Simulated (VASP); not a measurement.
# Y2Si2Rh (C2/m) in VASP: single point with PBEsol

Aim: the single point of Y2Si2Rh with PBEsol.

All numbers are computed with VASP 6.6.1; they aren't measurements. Logs are shortened: lines on timing, memory, paths and dates and some standing lists are left out, and cuts for length are marked.

## 1. The cell of the first run

It takes space group C2/m (No. 12, monoclinic). The conventional cell has a = 10.628 Å, b = 4.198 Å, c = 10.071 Å, α = 90.00°, β = 119.07°, γ = 90.00°. Y (site symmetry m) has 7 Si at 2.90 to 3.43 Å and 4 Rh at 3.00 to 3.17 Å and 5 Y at 3.54 to 3.76 Å within 3.8 Å. Y (site symmetry m) has 6 Si at 2.92 to 3.19 Å and 2 Rh at 3.32 Å and 7 Y at 3.46 to 3.76 Å within 3.8 Å. Within 3.2 Å of Si (site symmetry m) lie 3 Rh at 2.42 to 2.45 Å and 1 Si at 2.65 Å and 5 Y at 2.92 to 3.08 Å. Si (site symmetry m) has 1 Si at 2.54 Å and 1 Rh at 2.57 Å and 7 Y at 2.90 to 3.19 Å within 3.4 Å. Rh (site symmetry m) has 4 Si at 2.42 to 2.57 Å and 6 Y at 3.00 to 3.32 Å and 2 Rh at 3.08 Å within 3.4 Å.

## 2. Single point, PBEsol

INCAR reads:

```
PREC = Accurate
ENCUT = 520
EDIFF = 1E-6
ISMEAR = 0
SIGMA = 0.1
LREAL = F
LASPH = T
NELM = 100
ALGO = Fast
ISIF = 2
LWAVE = F
LCHARG = F
GGA = PS
NBANDS = 56
```

KPOINTS reads:

```
Automatic mesh
0
Gamma
  6 6 2
```

POSCAR reads:

```
Y2Si2Rh
1.0
    5.3138592963     -2.0989152656      0.0000000000
    5.3138592963      2.0989152656      0.0000000000
   -4.8942030176      0.0000000000      8.8022143587
Y Si Rh
4 4 2
Direct
    0.9968256700      0.9968256700      0.3224897500
    0.8139253800      0.8139253800      0.8954220600
    0.0031743300      0.0031743300      0.6775102500
    0.1860746200      0.1860746200      0.1045779400
    0.6423967000      0.6423967000      0.5649615800
    0.5061721600      0.5061721600      0.8772061400
    0.3576033000      0.3576033000      0.4350384200
    0.4938278400      0.4938278400      0.1227938600
    0.2714832200      0.2714832200      0.6209128400
    0.7285167800      0.7285167800      0.3790871600
```

Potentials or basis: VASP PAW PBE potentials, release 64 (Y_sv, Si, Rh_pv).

Command:

```bash
cat potpaw_PBE.64/Y_sv/POTCAR potpaw_PBE.64/Si/POTCAR potpaw_PBE.64/Rh_pv/POTCAR > POTCAR
mpirun -np 1 vasp_std > vasp.out
```

OUTCAR:

```text
PREC = Accurate
   ENCUT = 520
   EDIFF = 1E-6
   ISMEAR = 0
   LREAL = F
   LASPH = T
   NELM = 100
   ISIF = 2
   GGA = PS

 ion  position               nearest neighbor table
   1  0.997  0.997  0.322-   8 2.90   8 2.90   9 3.00   5 3.02   5 3.02  10 3.07  10 3.07   7 3.08
                             7 3.08  10 3.17   7 3.43   3 3.54   4 3.62   4 3.62   4 3.63   2 3.76
   2  0.814  0.814  0.895-   5 2.92   6 3.00   6 3.00   8 3.01   8 3.01   6 3.19   9 3.32   9 3.32
                             4 3.46   3 3.62   3 3.62   3 3.63   4 3.67   4 3.67   1 3.76
   3  0.003  0.003  0.678-   6 2.90   6 2.90  10 3.00   7 3.02   7 3.02   9 3.07   9 3.07   5 3.08
                             5 3.08   9 3.17   5 3.43   1 3.54   2 3.62   2 3.62   2 3.63   4 3.76
   4  0.186  0.186  0.105-   7 2.92   8 3.00   8 3.00   6 3.01   6 3.01   8 3.19  10 3.32  10 3.32
                             2 3.46   1 3.62   1 3.62   1 3.63   2 3.67   2 3.67   3 3.76
   5  0.642  0.642  0.565-   9 2.42   9 2.42  10 2.45   7 2.65   2 2.92   1 3.02   1 3.02   3 3.08
                             3 3.08   3 3.43
   6  0.506  0.506  0.877-   8 2.54   9 2.57   3 2.90   3 2.90   2 3.00   2 3.00   4 3.01   4 3.01
                             2 3.19
   7  0.358  0.358  0.435-  10 2.42  10 2.42   9 2.45   5 2.65   4 2.92   3 3.02   3 3.02   1 3.08
                             1 3.08   1 3.43
   8  0.494  0.494  0.123-   6 2.54  10 2.57   1 2.90   1 2.90   4 3.00   4 3.00   2 3.01   2 3.01
                             4 3.19
   9  0.271  0.271  0.621-   5 2.42   5 2.42   7 2.45   6 2.57   1 3.00   3 3.07   3 3.07  10 3.08
                            10 3.08   3 3.17   2 3.32   2 3.32
  10  0.729  0.729  0.379-   7 2.42   7 2.42   5 2.45   8 2.57   3 3.00   1 3.07   1 3.07   9 3.08
                             9 3.08   1 3.17   4 3.32   4 3.32

  LATTYP: Found a base centered monoclinic cell.
 ALAT       =    10.6277185926
 B/A-ratio  =     0.3949888675
 C/A-ratio  =     0.9476498057
 COS(beta)  =    -0.4859527635

  Lattice vectors:

 A1 = (   5.3138592963,  -2.0989152656,   0.0000000000)
 A2 = (   5.3138592963,   2.0989152656,   0.0000000000)
 A3 = (  -4.8942030176,   0.0000000000,   8.8022143587)

Analysis of symmetry for initial positions (statically):
=====================================================================
 Subroutine PRICEL returns:
 Original cell was already a primitive cell.

 Routine SETGRP: Setting up the symmetry group for a
 base centered monoclinic supercell.

 Subroutine GETGRP returns: Found  4 space group operations
 (whereof  4 operations were pure point group operations)
 out of a pool of  4 trial point group operations.

The static configuration has the point symmetry C_2h.

Analysis of symmetry for dynamics (positions and initial velocities):
[... 143 lines left out ...]
   EFERMI_NEDOS =   21; number of points for ismear=-14 and -15
   IALGO  =     68    algorithm
   IMIX   =      4    mixing-type and parameters
     AMIX     =   0.40;   BMIX     =  1.00
     AMIX_MAG =   1.60;   BMIX_MAG =  1.00
  volume/ion in A,a.u.               =      19.63       132.50
  Fermi-wavevector in a.u.,A,eV,Ry     =   1.262254  2.385314 21.677955  1.593285
  Thomas-Fermi vector in A             =   2.395671
   LORBIT       =      0    0 simple, 1 ext, 2 COOP (PROOUT), +10 PAW based schemes
   GGA     = PS    functional components
   LHFCALC =     F    Hartree Fock is set to
   AEXX    =    0.0000 exact exchange contribution
   IVDW    =     0    specifies the selected vdW correction
   LEPSILON=     F    determine dielectric tensor
   LRPA    =     F    only Hartree local field effects (RPA)
 non-spin polarized calculation
 RMM-DIIS sequential band-by-band and
 Gauss-broadening in eV      SIGMA  =   0.10
  energy-cutoff  :      520.00
  volume of cell :      196.35
 maximum number of plane-waves:      5304
   NGX = 21   NGY = 21   NGZ = 37

 number of electron      89.9999998 magnetization

 Free energy of the ion-electron system (eV)
  ---------------------------------------------------
  ext. energy  EPLUGINS =         0.00000000
  ---------------------------------------------------
  free energy    TOTEN  =       -76.84794606 eV

  energy without entropy =      -76.80353139  energy(sigma->0) =      -76.82573873

 E-fermi :   6.4279     XC(G=0): -11.0593

 val. band max:        6.4279029906   @ k =   0.5000   0.5000   0.0000
 cond. band min:       6.4338904734   @ k =   0.3333   0.1667   0.5000
 fundamental gap:      0.0059874828
 Fermi energy:         6.4279300315

 k-point     1 :       0.0000    0.0000    0.0000
  band No.  band energies     occupation
      1     -40.0053      2.00000
      2     -39.9999      2.00000
      3     -39.9786      2.00000
      4     -39.9577      2.00000
      5     -39.9161      2.00000
      6     -39.9034      2.00000
[... 1405 lines left out ...]
     55       9.6191      0.00000
     56       9.8029      0.00000

 [... further k-points ...]

------------------------ aborting loop because EDIFF is reached ----------------------------------------

  FORCE on cell =-STRESS in cart. coord.  units (eV):
  Direction    XX          YY          ZZ          XY          YZ          ZX
  --------------------------------------------------------------------------------------
  -------------------------------------------------------------------------------------
  Total       -3.9800415     -3.3196710     -3.7327989      0.0000000      0.0000000     -0.0893701
  in kB      -32.4766548    -27.0881121    -30.4591852      0.0000000      0.0000000     -0.7292491
  external PRESSURE =     -30.0079840 kB  Pullay stress =       0.0000000 kB

 VOLUME and BASIS-vectors are now :
 -----------------------------------------------------------------------------
  energy-cutoff  :      520.00
  volume of cell :      196.35
      direct lattice vectors                 reciprocal lattice vectors
     5.313859296 -2.098915266  0.000000000     0.094093572 -0.238218287  0.052317863
     5.313859296  2.098915266  0.000000000     0.094093572  0.238218287  0.052317863
    -4.894203018  0.000000000  8.802214359     0.000000000  0.000000000  0.113607776

 POSITION                                       TOTAL-FORCE (eV/Angst)
 -----------------------------------------------------------------------------------
      9.01565      0.00000      2.83862        -0.016000      0.000000      0.116683
      4.26779      0.00000      7.88170         0.143596      0.000000     -0.164249
     -3.28214      0.00000      5.96359         0.016000      0.000000     -0.116683
      1.46572      0.00000      0.92052        -0.143596      0.000000      0.164249
      4.06217      0.00000      4.97291        -0.038510      0.000000      0.093490
      1.08623      0.00000      7.72136         0.105500      0.000000     -0.042250
      1.67134      0.00000      3.82930         0.038510      0.000000     -0.093490
      4.64729      0.00000      1.08086        -0.105500      0.000000      0.042250
     -0.15363      0.00000      5.46541         0.020418      0.000000      0.111941
      5.88714      0.00000      3.33681        -0.020418      0.000000     -0.111941
 -----------------------------------------------------------------------------------
    total drift:                                0.000000     -0.000000     -0.000000

  FREE ENERGIE OF THE ION-ELECTRON SYSTEM (eV)
  ---------------------------------------------------
  free  energy   TOTEN  =       -76.8479460627 eV

  energy  without entropy=      -76.8035313914  energy(sigma->0) =      -76.82573873
```

OSZICAR:

```text
N       E                     dE             d eps       ncg     rms          rms(c)
DAV:   1     0.658386348865E+03    0.65839E+03   -0.46930E+04  2952   0.158E+03
DAV:   2    -0.303626240902E+02   -0.68875E+03   -0.66761E+03  3152   0.421E+02
DAV:   3    -0.775925204603E+02   -0.47230E+02   -0.46232E+02  4560   0.833E+01
[... 14 lines left out ...]
RMM:  18    -0.768479352988E+02   -0.14173E-04   -0.13598E-04  4983   0.223E-02    0.520E-03
RMM:  19    -0.768479412426E+02   -0.59438E-05   -0.57362E-05  4158   0.134E-02    0.528E-03
RMM:  20    -0.768479440721E+02   -0.28295E-05   -0.26678E-05  3319   0.871E-03    0.245E-03
RMM:  21    -0.768479454302E+02   -0.13581E-05   -0.12773E-05  3087   0.674E-03    0.181E-03
RMM:  22    -0.768479460627E+02   -0.63256E-06   -0.59566E-06  2592   0.512E-03
   1 F= -.76847946E+02 E0= -.76825739E+02  d E =-.444147E-01
```

It took 10 min on 1 thread of AMD EPYC 7R13 (Zen 3), shared host; peak memory 0.5 GiB.

Results:

| Property | Result |
| --- | --- |
| Free energy | -76.8479 eV |
| Pressure | -3.0 GPa |
| Largest force | 0.218 eV/Å |
| Band gap on the k mesh | zero (bands 45 and 46 overlap by 0.50 eV) |

Forces in eV/Å, atoms in the order of the input:
```
Y   -0.016  0.000  0.117
Y    0.144  0.000 -0.164
Y    0.016  0.000 -0.117
Y   -0.144  0.000  0.164
Si  -0.039  0.000  0.093
Si   0.105  0.000 -0.042
Si   0.039  0.000 -0.093
Si  -0.105  0.000  0.042
Rh   0.020  0.000  0.112
Rh  -0.020  0.000 -0.112
```

Caveat: the cell stands under tension; the PAW data sets were made with another functional, which shifts forces and pressure a little.
